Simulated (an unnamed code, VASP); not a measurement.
LaMnIn: VASP and the unnamed code over several settings

```xyz
3
Lattice="4.5933 0.0000 0.0000 -2.2967 3.9779 0.0000 0.0000 0.0000 4.0966" Properties=species:S:1:pos:R:3 pbc="T T T"
La    0.0000    0.0000    0.0000
In    0.0000    2.6520    2.0483
Mn    2.2967    1.3260    2.0483
```

The cell comes from a database or a generator and needn't be the stable form of this composition.

Single points on this cell with VASP 6.6.1 and the unnamed code. Each row is one pair of runs. Alike in all rows: spin: collinear, ferromagnetic start; k mesh: 7 × 7 × 7; the unnamed code's potentials, cutoff: unnamed-code PAW, 420 eV.

```tsv
level	smearing	VASP's potentials, cutoff	gap on the k mesh at the Fermi level (eV), VASP	gap on the k mesh at the Fermi level (eV), the unnamed code	pressure (GPa), VASP	pressure (GPa), the unnamed code	largest component of the traceless stress (GPa), VASP	largest component of the traceless stress (GPa), the unnamed code
PBE	fermi-dirac, width 0.05 eV	VASP PAW PBE potentials, release 64 (La, In_d, Mn_pv), 520 eV	none	none	4.9	5.0	2.69	2.69
PBE	gaussian, width 0.02 eV	VASP PAW PBE potentials, release 54 (La, In_d, Mn_pv), 520 eV	none	?	5.0	?	2.77	?
LDA	gaussian, width 0.02 eV	VASP PAW LDA potentials, release 64 (La_GW, In_d_GW, Mn_GW), 550 eV	none	none	-1.8	-1.5	1.08	1.21
```

Task: Fill in what the unnamed code gave in row 2.

Result: gap on the k mesh at the Fermi level (eV): none; pressure (GPa): 5.0; largest component of the traceless stress (GPa): 2.75.

A gap of «none» marks a metal or a gap that the smearing closes.

Caveats: the PAW data sets come from PBE, with cores solved anew for the run's functional, which leaves a small shift of forces and pressure (unnamed code).

The runs don't all hold the same shells in valence.

Wall times: PBE single point in the unnamed code (2 runs), 8.2 to 10 s each on 2 threads; LDA single point in the unnamed code, 20 s on one thread. They ran on various Arm Neoverse and Intel Xeon processors. Each time covers all that its run computed. The hosts were shared, and the unnamed code was a development build.
